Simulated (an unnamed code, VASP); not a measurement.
**GaAs in two plane-wave programs**

Wanted: the spread between two codes on one cell, functional and k mesh. Of the first pair: The cell is taken from a series of runs on this material, whose earlier steps may have relaxed, scaled, displaced or heated it; both programs get it as it stands.

Main program and level: unnamed code; plane waves, with VASP 6.6.1 beside it; LDA and r2SCAN.

## 1. The starting structure

The structure is hexagonal, space group P6_3mc (No. 186). The conventional cell has a = 3.947 Å, b = 3.947 Å, c = 6.512 Å, α = 90.00°, β = 90.00°, γ = 120.00°. Nearest to Ga lie 4 As at 2.42 to 2.43 Å. Nearest to As lie 4 Ga at 2.42 to 2.43 Å. Farther neighbours are not listed.

As a file:

```xyz
4
Lattice="3.9471 0.0000 0.0000 -1.9736 3.4183 0.0000 0.0000 0.0000 6.5116" Properties=species:S:1:pos:R:3 pbc="T T T"
Ga    0.0000    2.2789    0.0006
Ga    1.9736    1.1394    3.2564
As    0.0000    2.2789    2.4347
As    1.9736    1.1394    5.6905
```

## 2. VASP: relaxation of cell and atoms, LDA

The relaxed volume is the usual yardstick between codes: in a stiff, nearly cubic crystal its relative difference is about their pressure difference at one cell divided by the bulk modulus.

Lines of VASP's logs that name or quote its potential files are left out.

The input, INCAR:

```
SYSTEM = GaAs
PREC = Accurate
ENCUT = 500
EDIFF = 1E-07
NELM = 120
ISMEAR = 0
SIGMA = 0.01
LREAL = .FALSE.
ALGO = Normal
GGA = CA
NBANDS = 24
LORBIT = 11
LWAVE = .FALSE.
LCHARG = .FALSE.
ISIF = 3
IBRION = 2
NSW = 80
EDIFFG = -0.005
LASPH = .TRUE.
GGA_COMPAT = .FALSE.
NELMIN = 4
EFERMI = MIDGAP
KPAR = 2
```

The input, POSCAR:

```
GaAs
1.0
    3.9471030000      0.0000000000      0.0000000000
   -1.9735510000      3.4182910000      0.0000000000
    0.0000000000      0.0000000000      6.5115920000
Ga As
2 2
Direct
    0.3333332976      0.6666667642      0.0000964434
    0.6666664490      0.3333332358      0.5000964434
    0.3333332976      0.6666667642      0.3739036475
    0.6666664490      0.3333332358      0.8739036475
```

The input, KPOINTS:

```
Automatic mesh
0
Gamma
9 9 6
0 0 0
```

PAW data sets: Ga_d and As (LDA family, release 64).

Run with:

```sh
$ mpirun -np 2 vasp_std
```

Numbers of over 12 decimals in the logs are rounded to 6 here.

The program printed:

```text
[banner, memory and clock lines left out]
running    2 mpi-ranks, on    1 nodes
 distrk:  each k-point on    1 cores,    2 groups
 distr:  one band on    1 cores,    1 groups

 POSCAR found type information on POSCAR GaAs
 POSCAR found :  2 types and       4 ions
 LDA part: xc-table for (Slater(with rela. corr.)+CA(PZ))
 , standard interpolation
 POSCAR, INCAR and KPOINTS ok, starting setup
 FFT: planning ... GRIDC
 FFT: planning ... GRID_SOFT
 FFT: planning ... GRID
 WAVECAR not read
 entering main loop
       N       E                     dE             d eps       ncg     rms          rms(c)
DAV:   1     0.238785195793E+03    0.23879E+03   -0.17065E+04  2320   0.211E+03
DAV:   2     0.662924653464E+01   -0.23216E+03   -0.22569E+03  2552   0.458E+02
DAV:   3    -0.190255764275E+02   -0.25655E+02   -0.25458E+02  2856   0.121E+02
DAV:   4    -0.197008520308E+02   -0.67528E+00   -0.67489E+00  2696   0.220E+01
DAV:   5    -0.197150375233E+02   -0.14185E-01   -0.14182E-01  2920   0.287E+00    0.436E+00
DAV:   6    -0.193279836015E+02    0.38705E+00   -0.58195E-01  3248   0.112E+01    0.248E+00
DAV:   7    -0.192416956825E+02    0.86288E-01   -0.27571E-01  2888   0.303E+00    0.680E-01
DAV:   8    -0.192368950202E+02    0.48007E-02   -0.40595E-02  2816   0.260E+00    0.188E-01
DAV:   9    -0.192366526886E+02    0.24233E-03   -0.41239E-03  3224   0.106E+00    0.714E-02
DAV:  10    -0.192366536939E+02   -0.10053E-05   -0.40280E-04  2888   0.159E-01    0.270E-02
DAV:  11    -0.192366694016E+02   -0.15708E-04   -0.63049E-05  3200   0.981E-02    0.998E-03
DAV:  12    -0.192366661902E+02    0.32113E-05   -0.14713E-05  3024   0.445E-02    0.677E-03
DAV:  13    -0.192366662104E+02   -0.20163E-07   -0.40706E-06  3104   0.126E-02    0.390E-03
DAV:  14    -0.192366660476E+02    0.16285E-06   -0.84135E-07  2880   0.897E-03    0.846E-04
DAV:  15    -0.192366660510E+02   -0.34897E-08   -0.45725E-08  1416   0.117E-03
   1 F= -.19236666E+02 E0= -.19236666E+02  d E =-.192367E+02
 curvature:   0.00 expect dE= 0.000E+00 dE for cont linesearch  0.000E+00
 trial: gam= 0.00000 g(F)=  0.573E-08 g(S)=  0.123E-02 ort = 0.000E+00 (trialstep = 0.100E+01)
 search vector abs. value=  0.123E-02
 bond charge predicted
       N       E                     dE             d eps       ncg     rms          rms(c)
DAV:   1    -0.192505321422E+02   -0.13866E-01   -0.18994E-01  3040   0.694E+00    0.666E-01
DAV:   2    -0.192401227516E+02    0.10409E-01   -0.23900E-02  3072   0.264E+00    0.312E-01
DAV:   3    -0.192372757374E+02    0.28470E-02   -0.39868E-03  3072   0.968E-01    0.591E-02
DAV:   4    -0.192370365211E+02    0.23922E-03   -0.51472E-04  2744   0.285E-01    0.196E-02
DAV:   5    -0.192370075279E+02    0.28993E-04   -0.34659E-05  3072   0.628E-02    0.586E-03
DAV:   6    -0.192370066673E+02    0.86062E-06   -0.45856E-06  2808   0.284E-02    0.324E-03
DAV:   7    -0.192370065287E+02    0.13859E-06   -0.88255E-07  2784   0.153E-02    0.127E-03
DAV:   8    -0.192370065207E+02    0.79162E-08   -0.11825E-07  1376   0.295E-03
   2 F= -.19237007E+02 E0= -.19237007E+02  d E =-.340470E-03
 trial-energy change:   -0.000340  1 .order   -0.000329   -0.001234    0.000576
 step:   0.6899(harm=  0.6818)  dis= 0.00001  next Energy=   -19.237095 (dE=-0.429E-03)
 bond charge predicted
       N       E                     dE             d eps       ncg     rms          rms(c)
DAV:   1    -0.192384009375E+02   -0.13944E-02   -0.18135E-02  3032   0.212E+00    0.208E-01
DAV:   2    -0.192373941303E+02    0.10068E-02   -0.23421E-03  3064   0.846E-01    0.963E-02
DAV:   3    -0.192371229694E+02    0.27116E-03   -0.36740E-04  3120   0.292E-01    0.190E-02
DAV:   4    -0.192370995113E+02    0.23458E-04   -0.47938E-05  2760   0.858E-02    0.595E-03
DAV:   5    -0.192370968642E+02    0.26472E-05   -0.31939E-06  3056   0.190E-02    0.156E-03
DAV:   6    -0.192370967929E+02    0.71294E-07   -0.41681E-07  2160   0.867E-03
   3 F= -.19237097E+02 E0= -.19237097E+02  d E =-.430742E-03
 curvature:  -0.34 expect dE=-0.389E-05 dE for cont linesearch -0.333E-05
 trial: gam=-0.07973 g(F)=  0.153E-05 g(S)=  0.987E-05 ort = 0.110E-03 (trialstep = 0.938E+00)
 search vector abs. value=  0.174E-05
 reached required accuracy - stopping structural energy minimisation
```

Parts of OUTCAR (step 2):

```text
ion  position               nearest neighbor table
   1  0.333  0.667  0.000-   4 2.42   4 2.42   4 2.42   3 2.43
   2  0.667  0.333  0.500-   3 2.42   3 2.42   3 2.42   4 2.43
   3  0.333  0.667  0.374-   2 2.42   2 2.42   2 2.42   1 2.43
   4  0.667  0.333  0.874-   1 2.42   1 2.42   1 2.42   2 2.43

  LATTYP: Found a hexagonal cell.
 ALAT       =     3.9471030000
 C/A-ratio  =     1.6497142335

 Subroutine GETGRP returns: Found 12 space group operations
 (whereof  6 operations were pure point group operations)

The static configuration has the point symmetry C_3v.
 The point group associated with its full space group is C_6v.

 Found     48 irreducible k-points:

   k-points           NKPTS =     48   k-points in BZ     NKDIM =     48   number of bands    NBANDS=     24

   dimension x,y,z NGX =    30 NGY =   30 NGZ =   48
   dimension x,y,z NGXF=    60 NGYF=   60 NGZF=   96

   ENCUT  =  500.0 eV  36.75 Ry    6.06 a.u.   7.20  7.20 11.87*2*pi/ulx,y,z

   NELECT =      36.0000    total number of electrons

 k-points in reciprocal lattice and weights: Automatic mesh
   0.00000000  0.00000000  0.00000000       0.002
   0.11111111 -0.00000000  0.00000000       0.012
   0.22222222 -0.00000000  0.00000000       0.012
   0.33333333 -0.00000000  0.00000000       0.012
   0.44444444 -0.00000000  0.00000000       0.012
   0.11111111  0.11111111  0.00000000       0.012
   0.22222222  0.11111111  0.00000000       0.025
   0.33333333  0.11111111  0.00000000       0.025
   0.44444444  0.11111111  0.00000000       0.012
[...]
0.33333333  0.22222222  0.50000000       0.025
   0.33333333  0.33333333  0.50000000       0.004

 average (electrostatic) potential at core
       1 -67.3359       2 -67.3359       3 -53.5772       4 -53.5772

 E-fermi :   4.3869

 k-point     1 :       0.0000    0.0000    0.0000
  band No.  band energies     occupation
    ...
     14       2.8270      2.00000
     15       2.8270      2.00000
     16       3.9289      2.00000
     17       4.1314      2.00000
     18       4.1314      2.00000
     19       4.6425      0.00000
     20       4.7766      0.00000
     21       7.5450      0.00000
     22       7.5450      0.00000
     23       7.9264      0.00000
    ...

 k-point     2 :       0.1111   -0.0000    0.0000
  band No.  band energies     occupation
    ...
     14       1.7211      2.00000
     15       2.5632      2.00000
     16       2.6460      2.00000
     17       3.7564      2.00000
     18       3.9501      2.00000
     19       5.6367      0.00000
     20       5.8023      0.00000
     21       7.4056      0.00000
     22       7.8511      0.00000
     23       8.2321      0.00000
    ...

 k-point     3 :       0.2222   -0.0000    0.0000
  band No.  band energies     occupation
    ...
     14       0.3097      2.00000
     15       0.9393      2.00000
     16       2.0394      2.00000
     17       3.1991      2.00000
     18       3.5279      2.00000
     19       5.8277      0.00000
     20       6.4051      0.00000
     21       8.1633      0.00000
     22       8.3655      0.00000
     23       8.4154      0.00000
    ...

  Total        0.0180519      0.0180519      0.0129214      0.0000000      0.0000000      0.0000000
  in kB        0.3276875      0.3276874      0.2345564      0.0000000      0.0000000      0.0000000
  external PRESSURE =       0.2966437 kB  Pullay stress =       0.0000000 kB

  energy-cutoff  :      500.00
  volume of cell :       88.26
      direct lattice vectors                 reciprocal lattice vectors
     3.953315012  0.000000001  0.000000000     0.252952268  0.146042043  0.000000000
    -1.976657004  3.423670757  0.000000000    -0.000000000  0.292084161  0.000000000
     0.000000000  0.000000000  6.521095092     0.000000000 -0.000000000  0.153348477

 POSITION                                       TOTAL-FORCE (eV/Angst)
 -----------------------------------------------------------------------------------
      0.00000      2.28245      0.00062        -0.000000     -0.000000     -0.002818
      1.97666      1.14122      3.26117         0.000000      0.000000     -0.002818
      0.00000      2.28245      2.43827        -0.000000     -0.000000      0.002818
      1.97666      1.14122      5.69881         0.000000     -0.000000      0.002818
 -----------------------------------------------------------------------------------
    total drift:                                0.000515      0.000000      0.000903

  FREE ENERGIE OF THE ION-ELECTRON SYSTEM (eV)
  ---------------------------------------------------
  free  energy   TOTEN  =       -19.2370967929 eV

  energy  without entropy=      -19.2370967929  energy(sigma->0) =      -19.23709679

 reached required accuracy - stopping structural energy minimisation

 total charge
# of ion       s       p       d       tot
------------------------------------------
    1        0.892   0.829   9.998  11.719
    2        0.892   0.829   9.998  11.719
    3        1.215   1.613   0.033   2.860
    4        1.215   1.613   0.033   2.860
--------------------------------------------------
tot          4.213   4.884  20.062  29.159

[... 3 further parts left out ...]
```

CONTCAR:

```
GaAs
   1.00000000000000
     3.9533150119209606    0.0000000009086427    0.0000000000000000
    -1.9766570043866651    3.4236707574618142    0.0000000000000000
     0.0000000000000000    0.0000000000000000    6.5210950924890980
  Ga              As
     2     2
Direct
     0.3333332975999994    0.6666667642000021    0.0000955619026363
     0.6666664489999974    0.3333332357999979    0.5000955619026364
     0.3333332975999994    0.6666667642000021    0.3739045289973611
     0.6666664489999974    0.3333332357999979    0.8739045289973610
```

## 3. The unnamed code: relaxation of cell and atoms, LDA

The unnamed code runs on its PAW soft_1 files.

The same cell, functional (in two slightly different forms) and mesh now go to the unnamed code, which takes its cutoff from its data sets.

The input, input.yaml:

```yaml
crystal:
  lattice:
    - [3.9471027344, 0.0, 0.0]
    - [-1.9735513672, 3.4182912393, 0.0]
    - [0.0, 0.0, 6.5115923514]
  atoms:
    - { symbol: Ga, position: [0.3333333333, 0.6666666667, 1.0000964471] }
    - { symbol: Ga, position: [0.6666666667, 0.3333333333, 0.5000964471] }
    - { symbol: As, position: [0.3333333333, 0.6666666667, 0.3739035529] }
    - { symbol: As, position: [0.6666666667, 0.3333333333, 0.8739035529] }
kpoints:
  mp_grid: { grid: [9, 9, 6] }
hamiltonian:
  xc: lda
  pseudopotentials: { kind: paw, paw: { folder: soft_1 }, xc_functional: pbe }
scf:
  occupations: { method: fixed }
output:
  forces: true
  stress: true
  eigenvalues: true
relax:
  adjacent_minimum: "off"
  f_tol: 0.001
  max_steps: 60
  cell: { stress_tol: 0.01 }
```

Run with:

```sh
$ dft run input.yaml --threads 8 --pin off --max-ram 16384MiB --backend cpu --events-out ev --progress --plain --runs-dir out
```

The program printed:

```text
Engine: dft, aarch64-unknown-linux-gnu
Pseudopotentials: kind: paw
Pseudopotential: Ga, paw, valence charge 13, recommended cutoff 420 eV (normal), soft_1/Ga.paw
Pseudopotential: As, paw, valence charge 15, recommended cutoff 420 eV (normal), soft_1/As.paw
Functional definition: SPW92
  exchange = slater_x
  correlation = pw_c
Crystal: 4 atoms, lattice volume = 87.857 Å³
Basis set: ecut = 420 eV, 1761 PW (Γ)
Bands: 34, of which v1, the nominal top of the filled ones, is band 28 counted from 1 (27 counted from 0)
Symmetry: 12 space group operations
Space group: P63mc (ITA 186), of the structure as read, at distance tolerance 4.4e-5 Å
k-points: 48 of 486 (time reversal used)
Non-local potential: Ga, projectors of the file, l = 0: 2, l = 1: 2, l = 2: 3, l = 3: 1
Non-local potential: As, projectors of the file, l = 0: 2, l = 1: 2, l = 2: 3, l = 3: 1
PAW form: soft (Blöchl's): semilocal exchange-correlation on the pseudo side does not see the compensation charge
PAW frozen core: Ga, regenerated for the run's functional, and the local potential with it (the file was generated under x = pbe(κ = 0.804, μ = 0.219515), c = pbe(β = 0.066725))
PAW frozen core: As, regenerated for the run's functional, and the local potential with it (the file was generated under x = pbe(κ = 0.804, μ = 0.219515), c = pbe(β = 0.066725))
PAW one-centre angular grid: Ga, 590 points (default); XC on 64 Gauss nodes
PAW one-centre angular grid: As, 590 points (default); XC on 64 Gauss nodes
Initial density: superposition of atomic densities (chi_scale 0.1, normalization cell, long waves kept (reshape's long-wave potential 0.00 eV rms))
Initial wavefunctions: pseudopotential atomic-orbital guess
Functional: x = slater, c = lda
SCF iter   1: F=—  HF=-16962.879000 eV  |F-HF|=—  |Δ(HF+E_count)|=         —  Δρ=4.28e-2  dr2=1.01e0  ethr=3.10e-3  ⟨swp⟩=4.9  Hψ=5719  notcnv=0  defer=176
preconditioner: auto → Resta (q_TF=auto, 2.531 Å⁻¹)  ε∞=3.5  [insulator: Δε(μ)=0.581 eV  Ē_g=15.043 eV  n_scr=22 (ndim 8)  ℏωp=23.8 eV  f_vac=0.010  ε∞_Penn≈3.5]
SCF iter   2: F=—  HF=-16962.683774 eV  |F-HF|=—  |Δ(HF+E_count)|=   1.95e-1  Δρ=2.33e-2  dr2=3.52e-1  ethr=1.81e-3  ⟨swp⟩=2.0  Hψ=2115  notcnv=0  defer=189
SCF iter   3: F=—  HF=-16962.570082 eV  |F-HF|=—  |Δ(HF+E_count)|=   1.14e-1  Δρ=2.56e-3  dr2=7.41e-3  ethr=6.29e-4  ⟨swp⟩=2.1  Hψ=2036  notcnv=0  defer=187
SCF iter   4: F=—  HF=-16962.566494 eV  |F-HF|=—  |Δ(HF+E_count)|=   3.59e-3  Δρ=1.96e-3  dr2=2.46e-3  ethr=1.32e-5  ⟨swp⟩=2.9  Hψ=2596  notcnv=0  defer=190
SCF iter   5: F=—  HF=-16962.566672 eV  |F-HF|=—  |Δ(HF+E_count)|=   1.78e-4  Δρ=8.50e-4  dr2=4.61e-4  ethr=4.39e-6  ⟨swp⟩=2.0  Hψ=2525  notcnv=0  defer=190
SCF iter   6: F=—  HF=-16962.566668 eV  |F-HF|=—  |Δ(HF+E_count)|=   4.27e-6  Δρ=1.81e-4  dr2=2.55e-5  ethr=8.23e-7  ⟨swp⟩=2.0  Hψ=2303  notcnv=0  defer=180
SCF iter   7: F=—  HF=-16962.566665 eV  |F-HF|=—  |Δ(HF+E_count)|=   3.20e-6  Δρ=2.42e-5  dr2=9.36e-7  ethr=4.55e-8  ⟨swp⟩=2.0  Hψ=2927  notcnv=0  defer=68
SCF iter   8: F=—  HF=-16962.566664 eV  |F-HF|=—  |Δ(HF+E_count)|=   8.94e-7  Δρ=1.14e-5  dr2=1.23e-7  ethr=1.79e-10  ⟨swp⟩=10.4  Hψ=9409  notcnv=0
SCF iter   9: F=-16962.566664 eV  HF=-16962.566664 eV  |F-HF|=5.75e-10  |Δ(HF+E_count)|=   9.20e-8  Δρ=1.57e-6  dr2=2.66e-9  ethr=1.79e-10  ⟨swp⟩=4.1  Hψ=5483  notcnv=0
SCF 1 converged in 9 iterations: F = -16962.566664 eV  dr2 = 2.66e-9
  greatest PAW one-centre occupation: 0.999 electrons in one spin orbital (limit 2), on the As atom at site 3 (counted from 0), in its partial waves of l = 2
relax step   1: F+E_penalty+E_count = -16962.56666383 eV  Δ(F+E_penalty+E_count) = +0.000e0 eV  max|allowed force component| = 1.675e-3 eV/Å  Δτ_max = 0.0000 Å  P = +0.023 GPa  Ω = 87.857 Å³  (9 SCF iters, dr2 threshold 1.00e-7 eV, accepted)
[...]
relax step   2: F+E_penalty+E_count = -16962.56666362 eV  Δ(F+E_penalty+E_count) = +2.101e-7 eV  max|allowed force component| = 8.681e-4 eV/Å  Δτ_max = 0.0003 Å  P = +0.004 GPa  Ω = 87.879 Å³  energy of the carried Pulay correction = -3.719e-6 eV  (5 SCF iters, dr2 threshold 2.60e-9 eV, accepted)
[...]
relax step   3: F+E_penalty+E_count = -16962.56666357 eV  Δ(F+E_penalty+E_count) = +4.833e-8 eV  max|allowed force component| = 8.692e-5 eV/Å  Δτ_max = 0.0001 Å  P = +0.000 GPa  Ω = 87.884 Å³  energy of the carried Pulay correction = -4.440e-6 eV  (4 SCF iters, dr2 threshold 5.40e-10 eV, accepted)
[...]
relax step   4: F+E_penalty+E_count = -16962.56666871 eV  Δ(F+E_penalty+E_count) = -5.144e-6 eV  max|allowed force component| = 8.675e-5 eV/Å  Δτ_max = 0.0000 Å  P = +0.000 GPa  Ω = 87.884 Å³  stress off target by 6.27e-4 GPa  SCF on the basis re-selected at this cell (its energy is not comparable with the rows above)  (7 SCF iters)
basis re-selected at this cell: Δ(F+E_penalty+E_count) = -5.144e-6 eV, ΔP = -0.000 GPa vs the last step (what re-selecting the basis moved, of the pressure what is left beyond the Pulay correction that the steps carried, after the strain that the cell walked since its last selection, with what the two solves' SCF thresholds leave and, on support functions, any second-order correction that the steps lacked; it is no m [...]
SCF converged after 7 iterations
Free energy (F): -16962.566669 eV
Harris-Foulkes:  -16962.566669 eV  (|F-HF|=0.00e0)
Internal energy: -16962.566669 eV  (E = F + TS)
E sigma→0 (E₀):  -16962.566669 eV
Fermi energy:    8.087858 eV
--- Per-component energies (eV) ---
  E_band       = -644.521495
  E_kinetic    = 422.776587
  E_local      = -7268.089646  (includes V_loc(G=0)·N_el)
  E_nonlocal   = -962.026832
  E_hartree    = 4240.608837
  E_xc         = -267.773341
  E_vxc        = -262.383725  (∫ρ·V_xc dr)
  E_paw        = -7695.307239  (= ΣΔE_a)
  E_vpaw       = -1056.015186  (= ΣTr[D̂ρ^β])
  E_aug_tail   = -0.000403  (compensation charges beyond the density's cutoff)
  E_ewald      = -5440.362052
  E_core_change = 7.607421  (= ΣΔE_core)
  E_smearing   = -0.000000  (= −TS)
  E_closure    = 0.000000  (closes the sum)
  Σ components = -16962.566669   (vs F -16962.566669, Δ=0.00e0)
--- Forces (eV/Å), atoms counted from 1 ---
  atom   1  Ga     0.00000000     0.00000000     0.00008674
  atom   2  Ga     0.00000000    -0.00000000     0.00008674
  atom   3  As     0.00000000    -0.00000000    -0.00008675
  atom   4  As    -0.00000000     0.00000000    -0.00008675
  max |Σ_I F_I| component: 1.31e-8 eV/Å
--- Stress (GPa, compression-positive) ---
        0.000627       0.000000       0.000000
        0.000000       0.000627       0.000000
        0.000000       0.000000       0.000007
  P = ⅓ Tr σ = 0.0004 GPa (0.004 kbar)
--- Band table (eV; the first three rows and the last of 48) ---
  k-point 0: bands = [... 24 lower, 6.7797, 7.8879, 8.0879, 8.0879, 8.5881, 8.7294, 11.5184, 11.5184, ... 2 higher]
  k-point 1: bands = [... 24 lower, 6.8479, 6.8479, 7.9698, 7.9698, 8.8189, 9.5684, 11.6303, 11.6303, ... 2 higher]
  k-point 2: bands = [... 24 lower, 7.0441, 7.0441, 7.6802, 7.6802, 9.0814, 9.8700, 11.9317, 11.9317, ... 2 higher]
  k-point 47: bands = [... 24 lower, 4.0321, 4.0321, 6.2525, 6.2525, 10.0731, 10.0731, 12.7083, 12.7083, ... 2 higher]
--- Relaxed structure (3 steps of the walk, 3 accepted, 1 SCFs on fresh bases) ---
  F+E_penalty+E_count = -16962.56666871 eV   max|allowed force component| = 8.675e-5 eV/Å   (the final SCF, on the basis selected at the relaxed cell)
  cell:  # Å, volume = 87.8838 Å³
    - [3.947885, 0.0, 0]
    - [-1.973942, 3.418968, 0]
    - [0, 0, 6.511024]
  atoms:
    - { symbol: Ga, position: [0.333333, 0.666667, 1.000062] }
    - { symbol: Ga, position: [0.666667, 0.333333, 0.500062] }
    - { symbol: As, position: [0.333333, 0.666667, 0.373938] }
    - { symbol: As, position: [0.666667, 0.333333, 0.873938] }
```

Run time: 7 s. Hardware: 8 threads of Arm Neoverse V2, shared host; peak memory 0.52 GiB.

## 4. Differences

Known differences besides the potentials themselves: the two LDA forms differ slightly; fixed occupations in the unnamed code, narrow Gaussian smearing in VASP; the data sets hold 56 valence electrons in the unnamed code (on its PAW soft_1 files) and 36 in VASP; the cutoff is 420 eV in the unnamed code and 500 eV in VASP; VASP's log shows a relativistic correction to its local exchange, the unnamed code's none; the unnamed code adds a Pulay correction to the stress that steers its cell, VASP none. Total energies have different zeros and are not compared.

Both answers:

| quantity | unnamed code | VASP | difference |
| --- | --- | --- | --- |
| volume (Å³) | 87.88 | 88.26 | -0.43 % |
| edge a after relaxation, in the typed setting (Å) | 3.948 | 3.953 | -0.14 % |
| edge c after relaxation, in the typed setting (Å) | 6.511 | 6.521 | -0.15 % |

[end of part 1 of 2]

[Lines on the potential files, build, host, timing and source positions are cut from VASP's logs without a mark.]

[Logs are printed without paths, hosts, clocks, repeated set-up lines and the standing remarks that a program may print on its own settings, such as how far it seeks lower states.]

[Hosts, paths, dates, database ids (printed as entryN), source tags and the programs' standing remarks are cut or masked in the printed files.]

[VASP runs that did not converge can be left out without a line of their own.]
